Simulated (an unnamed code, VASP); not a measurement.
# KLuS2 (R-3m): VASP beside the unnamed code

Wanted: the spread between two codes on one cell, functional and k mesh. Of the first pair: The structure shown is the start of the unnamed-code relaxation below; VASP solves that cell, so the two are compared at the walk's first step.

Main program and level: unnamed code; plane waves, with VASP 6.6.1 beside it; PBE0 form with 19.6 % exact exchange.

## 1. The starting structure

Symmetry: R-3m, No. 166, trigonal system. Conventional cell: a = 3.911 Å, b = 3.911 Å, c = 21.704 Å, α = 90.00°, β = 90.00°, γ = 120.00°. Nearest to K lie 6 S at 3.13 Å. Lu has 6 S at 2.68 Å nearest. S has 3 Lu at 2.68 Å and 3 K at 3.13 Å nearest. Farther neighbours and most contacts between anions are not listed.

## 2. The unnamed code: relaxation, PBE0 form with 19.6 % exact exchange

The unnamed code runs on its default PAW (the set named soft_2) files.

The two programs are compared at the cell with which this relaxation starts, whose forces are those of its first step.

input.yaml

```yaml
crystal:
  lattice:
    - [-1.9554367025, 3.38691572, 7.5e-09]
    - [-3.9108734075, 0.0, 0.0]
    - [-1.955436705, 1.12897189, 7.2346532]
  atoms:
    - { symbol: K, position: [0.0, 0.0, 0.0] }
    - { symbol: Lu, position: [0.5, 0.5, 0.5] }
    - { symbol: S, position: [0.233393, 0.233393, 0.29982] }
    - { symbol: S, position: [0.766607, 0.766607, 0.70018] }
basis:
  ecutwfc: 420.0
  ecutrho_ratio: 4
  xc_grid: 2
  fft_grid_basis: typed
  precision: f64
kpoints:
  mp_grid: { grid: [4, 4, 2] }
hamiltonian:
  xc: { exchange: pbe, correlation: pbe, exx: { coeff: 0.196 } }
  pseudopotentials: { kind: paw }
scf:
  max_iter: 100
  occupations: { method: fixed }
relax:
  f_tol: 0.03
  max_steps: 45
output:
  forces: true
checkpoint:
  write: "../host.hrelax.run"
  compress: false
  write_wavefunctions: true
  write_every: 100000
```

On the command line:

```sh
dft run input.yaml --threads 32 --pin off --max-ram 84787MiB --backend cuda --events-out ev --progress --plain --runs-dir out --max-vram 78GiB
```

Numbers of over 12 decimals in the logs are rounded to 6 here.

What it wrote:

```text
Warning: the atoms were moved onto the symmetric positions of the space group found under crystal.symmetry.tolerance 1.0e-5 (fractional; no operation is sought that the atoms, as they stand in a round, miss by more than twice it, and no atom is moved by as much as it), and the run uses the moved positions. Before a round's move an operation carried an atom to 3.91e-6 Å from where it should land, the largest such dist
Warning: crystal.symmetry: narrowed to the stabiliser of the k-point mesh — unitary ops 12 → 4; excluded 8 operations that carry a point of the 4×4×2 mesh (shift [0, 0, 0]) off the mesh (the run samples exactly the mesh kpoints.mp_grid names, as under crystal.symmetry.detect: false, and its converged state has the mesh's symmetry, not the crystal's; ε∞, the Born charges and the force constants of a linear response (`
Engine: dft, aarch64-unknown-linux-gnu
Pseudopotentials: kind: paw
Pseudopotential: K, paw, valence charge 9, recommended cutoff 420 eV (normal), K.paw
Pseudopotential: Lu, paw, valence charge 25, recommended cutoff 420 eV (normal), Lu.paw
Pseudopotential: S, paw, valence charge 6, recommended cutoff 420 eV (normal), S.paw
Functional definition: unnamed
  parameter a_1 = 0.196
  exchange = (1 - a_1)*pbe_x + a_1*exact_x
  correlation = pbe_c
davidson cushion auto → on  (no smearing: the cushion is to keep the highest requested band from converging to the state above it; pin scf.eigensolver.cushion to override)
device memory: the entry about to start is reckoned to put 0.9 GiB on a device that reports 168.5 GiB free (of which the cap on the GPU budget leaves the run 78.0 GiB)
GPU FFT provider: cuFFT
GPU libraries: cuBLAS 13.8.1, cuFFT 12.4.0, cuSOLVER 12.3.2
Crystal: 4 atoms, lattice volume = 95.829 Å³
Basis set: ecut = 420 eV, 1897 PW (Γ), exchange–correlation on 54×54×108 points (8 copies of the dense FFT grid, shifted against one another)
Bands: 28, of which v1, the nominal top of the filled ones, is band 23 counted from 1 (22 counted from 0)
Symmetry: 4 space group operations
k-points: 14 of 32
Non-local potential: K, projectors of the file, l = 0: 3, l = 1: 2, l = 2: 2
Non-local potential: Lu, projectors of the file, l = 0: 3, l = 1: 2, l = 2: 2, l = 3: 3
Non-local potential: S, projectors of the file, l = 0: 2, l = 1: 2, l = 2: 2
PAW form: soft (Blöchl's): semilocal exchange-correlation on the pseudo side does not see the compensation charge
PAW frozen core: K, regenerated for the run's functional, and the local potential with it (the file was generated under x = pbe(κ = 0.804, μ = 0.219515), c = pbe(β = 0.066725))
PAW frozen core: Lu, regenerated for the run's functional, and the local potential with it (the file was generated under x = pbe(κ = 0.804, μ = 0.219515), c = pbe(β = 0.066725))
PAW frozen core: S, regenerated for the run's functional, and the local potential with it (the file was generated under x = pbe(κ = 0.804, μ = 0.219515), c = pbe(β = 0.066725))
PAW one-centre angular grid: K, 110 points (default); XC on 64 Gauss nodes
PAW one-centre angular grid: Lu, 590 points (default); XC on 64 Gauss nodes
PAW one-centre angular grid: S, 110 points (default); XC on 64 Gauss nodes
Initial density: superposition of atomic densities (neutral atoms: chi_scale 0, normalization atom), corrected by the library's trained network
Initial wavefunctions: pseudopotential atomic-orbital guess
GPU buffer pool allocated for 39366 grid points (all kernels)
GPU transforms: local potential and band sums: pruned to the plane-wave sphere, on 27×27×54
Functional: x = pbe(κ = 0.804, μ = 0.219515), c = pbe(β = 0.066725), warm-up for x = 0.804 pbe(κ = 0.804, μ = 0.219515) + 0.196 exact, c = pbe(β = 0.066725)
SCF iter   1: F=—  HF=-18081.699289 eV  |Δ(HF+E_count)|=         —  Δρ=9.59e-4  dr2=7.35e-4  Hψ=1921
preconditioner: auto → none  [insulator: Δε(μ)=2.214 eV  Ē_g=10.274 eV  n_scr=28 (ndim 8)  ℏωp=22.8 eV  f_vac=0.058]
SCF iter   2: F=—  HF=-18081.702529 eV  |Δ(HF+E_count)|=   3.24e-3  Δρ=7.07e-4  dr2=4.06e-4  Hψ=1862
SCF iter   3: F=—  HF=-18081.702149 eV  |Δ(HF+E_count)|=   3.80e-4  Δρ=2.52e-4  dr2=4.44e-5  Hψ=1274
SCF iter   4: F=—  HF=-18081.702209 eV  |Δ(HF+E_count)|=   6.07e-5  Δρ=1.24e-4  dr2=4.80e-5  Hψ=1157
iter 5 solved again at ethr=4.03e-9 eV; its pass at ethr=9.65e-8 eV (dr2=1.85e-6 eV) is discarded
SCF iter   5: F=—  HF=-18081.702204 eV  |Δ(HF+E_count)|=   5.37e-6  Δρ=4.07e-5  dr2=1.91e-6  Hψ=2080
SCF iter   6: F=—  HF=-18081.702206 eV  |Δ(HF+E_count)|=   1.93e-6  Δρ=2.27e-5  dr2=5.70e-7  Hψ=1071
SCF iter   7: F=—  HF=-18081.702206 eV  |Δ(HF+E_count)|=   6.24e-7  Δρ=9.96e-6  dr2=1.15e-7  Hψ=1011
SCF iter   8: F=-18081.702207 eV  HF=-18081.702207 eV  |Δ(HF+E_count)|=   5.18e-8  Δρ=2.36e-6  dr2=5.62e-9  Hψ=1086
SCF 1 converged in 8 iterations: F = -18081.702207 eV  dr2 = 5.62e-9
[...]
GPU FFT provider: cuFFT
GPU libraries: cuBLAS 13.8.1, cuFFT 12.4.0, cuSOLVER 12.3.2
GPU buffer pool allocated for 39366 grid points (all kernels)
GPU transforms: local potential and band sums: pruned to the plane-wave sphere, on 27×27×54
[...]
SCF iter   8: F=-18082.206827 eV  HF=-18082.206827 eV  |Δ(HF+E_count)|=   7.67e-6  Δρ=3.78e-6  dr2=1.74e-7  Hψ=1370
SCF 7 stopped early in 8 iterations: F = -18082.206827 eV  dr2 = 1.74e-7
  Residual-converged pass: ⟨swp⟩=4.1  Hψ=1133  notcnv=0  max |occ|·‖R‖ = 6.0e-6 eV (tolerance 6.7e-6 eV)  dr2=1.74e-7  dr2_onsite=3.31e-9  max |Δocc| = 0.0e0
hybrid outer 1: dexx = +1.140e-2 eV, tail = 1.91e-5 eV
GPU FFT provider: cuFFT
GPU libraries: cuBLAS 13.8.1, cuFFT 12.4.0, cuSOLVER 12.3.2
GPU buffer pool allocated for 39366 grid points (all kernels)
GPU transforms: local potential and band sums: pruned to the plane-wave sphere, on 27×27×54
Exchange kernel: α = 0.1960, full range, Wigner–Seitz truncation, v(0) = 7293.8583 eV·Å³, q-mesh 4×4×2, nearest image of the exchange supercell L = 15.16 Å, pair-density grid 18×18×30, without the augmentation charges, whose exchange is taken in its separable form by FFT convolution over the k-point mesh (sized by the pseudopotential files, 24×24×50 at the most), smooth part of the exact exchange by density-matrix co
Frozen-core exchange: fock
SCF iter   1: F=—  HF=-18082.207095 eV  |Δ(HF+E_count)|=         —  Δρ=3.18e-5  dr2=4.00e-6  Hψ=946
preconditioner: auto → none  [insulator: Δε(μ)=3.546 eV  Ē_g=12.780 eV  n_scr=28 (ndim 8)  ℏωp=22.8 eV  f_vac=0.058]
SCF iter   2: F=-18082.207094 eV  HF=-18082.207094 eV  |Δ(HF+E_count)|=   9.89e-7  Δρ=9.14e-6  dr2=8.33e-8  Hψ=1080
SCF 8 converged in 2 iterations: F = -18082.207094 eV  dr2 = 8.33e-8
  Residual-converged pass: ⟨swp⟩=4.3  Hψ=1336  notcnv=0  max |occ|·‖R‖ = 6.1e-6 eV (tolerance 6.7e-6 eV)  dr2=8.12e-8  dr2_onsite=2.38e-8  max |Δocc| = 0.0e0
hybrid outer 2: dexx = +2.230e-7 eV, tail = 2.22e-7 eV, Δε = 2.98e-3 eV (about 5.18e-4 eV left of the loop's levels), ΔF = 1.97e-2 eV/Å (tail 9.84e-3)
GPU FFT provider: cuFFT
GPU libraries: cuBLAS 13.8.1, cuFFT 12.4.0, cuSOLVER 12.3.2
GPU buffer pool allocated for 39366 grid points (all kernels)
GPU transforms: local potential and band sums: pruned to the plane-wave sphere, on 27×27×54
Exchange kernel: α = 0.1960, full range, Wigner–Seitz truncation, v(0) = 7293.8583 eV·Å³, q-mesh 4×4×2, nearest image of the exchange supercell L = 15.16 Å, pair-density grid 18×18×30, without the augmentation charges, whose exchange is taken in its separable form by FFT convolution over the k-point mesh (sized by the pseudopotential files, 24×24×50 at the most), smooth part of the exact exchange by density-matrix co
Frozen-core exchange: fock
SCF iter   1: F=—  HF=-18082.207095 eV  |Δ(HF+E_count)|=         —  Δρ=1.14e-5  dr2=1.70e-7  Hψ=970
preconditioner: auto → none  [insulator: Δε(μ)=3.546 eV  Ē_g=12.781 eV  n_scr=28 (ndim 8)  ℏωp=22.8 eV  f_vac=0.058]
SCF iter   2: F=-18082.207094 eV  HF=-18082.207094 eV  |Δ(HF+E_count)|=   5.31e-8  Δρ=3.54e-6  dr2=5.16e-9  Hψ=1024
SCF 9 converged in 2 iterations: F = -18082.207094 eV  dr2 = 5.16e-9
  Residual-converged pass: ⟨swp⟩=4.0  Hψ=1331  notcnv=0  max |occ|·‖R‖ = 1.2e-6 eV (tolerance 1.5e-6 eV)  dr2=5.29e-9  dr2_onsite=9.26e-10  max |Δocc| = 0.0e0
hybrid outer 3: dexx = +2.540e-9 eV, tail = 1.19e-8 eV, Δε = 1.72e-4 eV (about 5.93e-5 eV left of the loop's levels), ΔF = 2.15e-3 eV/Å (tail 1.17e-3)
relax step   3: F+E_penalty+E_count = -18082.20709450 eV  Δ(F+E_penalty+E_count) = -2.558e-3 eV  max|allowed force component| = 2.054e-3 eV/Å  Δτ_max = 0.0157 Å  (12 SCF iters, accepted)
hybrid SCF converged: 3 outer / 12 inner (+0 warm-up), last move |dexx| = 2.54e-9 eV, tail = 1.19e-8 eV
Stability not checked: this state was not tested for a lower state beside it, because the functional holds exact exchange (a hybrid, or Hartree-Fock), whose exchange loop this test does not read (fock_operator; see scf.lower_state_search)
Free energy (F): -18082.207094 eV
Frozen-core exchange: fock
Harris-Foulkes:  -18082.207094 eV  (|F-HF|=1.19e-9)
Internal energy: -18082.207094 eV  (E = F + TS)
E sigma→0 (E₀):  -18082.207094 eV
Fermi energy:    6.583092 eV
--- Per-component energies (eV) ---
  E_band       = -262.796829
  E_kinetic    = 887.074547
  E_local      = -9476.525551  (includes V_loc(G=0)·N_el)
  E_nonlocal   = 636.213031
  E_hartree    = 4027.765529
  E_xc         = -450.931850
  E_vxc        = -493.503377  (∫ρ·V_xc dr)
  E_exx        = -135.447986  (= α·E_x^exact, valence–valence)
  E_paw        = -9312.240124  (= ΣΔE_a)
  E_vpaw       = 399.306393  (= ΣTr[D̂ρ^β])
  E_aug_tail   = 0.000031  (compensation charges beyond the density's cutoff)
  E_ewald      = -4259.167858
  E_core_change = 1.053154  (= ΣΔE_core)
  E_smearing   = -0.000000  (= −TS)
  E_closure    = -0.000017  (closes the sum)
  Σ components = -18082.207094   (vs F -18082.207094, Δ=0.00e0)
--- Forces (eV/Å), atoms counted from 1 ---
  atom   1  K     -0.00000000     0.00000000     0.00000000
  atom   2  Lu     0.00000000     0.00000000    -0.00000000
  atom   3  S     -0.00003818     0.00002204    -0.00205398
  atom   4  S      0.00003818    -0.00002204     0.00205398
  max |Σ_I F_I| component: 0.00e0 eV/Å
--- Band table (eV; the first three rows and the last of 14) ---
  k-point 0: bands = ["-50.4542", "-24.3398", "-20.1791", "-20.0527", "-20.0526", "-7.0891", "-6.6809", "-6.6808", "-6.2790", "-4.8353", "0.9618", "0.9618", "0.9821", "0.9884", "1.0049", "1.0049", "1.
  k-point 1: bands = ["-50.4542", "-24.3398", "-20.1788", "-20.0527", "-20.0526", "-7.2731", "-6.6808", "-6.6808", "-5.6910", "-5.2854", "0.9614", "0.9614", "0.9704", "0.9869", "1.0048", "1.0048", "1.
  k-point 2: bands = ["-50.4521", "-24.3234", "-20.1613", "-20.1403", "-20.0720", "-6.9839", "-6.9316", "-6.7202", "-5.6996", "-5.0136", "0.9728", "0.9758", "0.9831", "0.9930", "0.9992", "1.0032", "1.
  k-point 13: bands = ["-50.4499", "-24.3069", "-20.2277", "-20.1411", "-20.0911", "-7.1775", "-6.7655", "-6.7592", "-5.1997", "-5.1575", "0.9683", "0.9824", "0.9948", "0.9950", "1.0091", "1.0114", "1
  guard bands above this table: 3 of the run's 28 bands. The solve was not asked for them (output.publish_guard_bands: true or output.eigenvalues: true publishes all)
--- Relaxed structure (3 steps of the walk, 2 accepted, 0 SCFs on fresh bases) ---
  F+E_penalty+E_count = -18082.20709450 eV   max|allowed force component| = 2.054e-3 eV/Å
  atoms:
    - { symbol: K, position: [0, 0, -1.1988988474086475e-19] }
    - { symbol: Lu, position: [0.500000, 0.500000, 0.5] }
    - { symbol: S, position: [0.234122, 0.234122, 0.297653] }
    - { symbol: S, position: [0.765878, 0.765878, 0.702347] }
```

It took 7.5 s on 1 × NVIDIA GB200 (shared by up to 2 runs) with 32 threads of Arm Neoverse V2, shared host; peak memory 1.2 GiB.

(Part 1 of 2 ends here.)

[Lines on the potential files, build, host, timing and source positions are cut from VASP's logs without a mark.]

[Logs are printed without paths, hosts, clocks, repeated set-up lines and the standing remarks that a program may print on its own settings, such as how far it seeks lower states.]

[Hosts, paths, dates, database ids (printed as entryN), source tags and the programs' standing remarks are cut or masked in the printed files.]

[VASP runs that did not converge can be left out without a line of their own.]
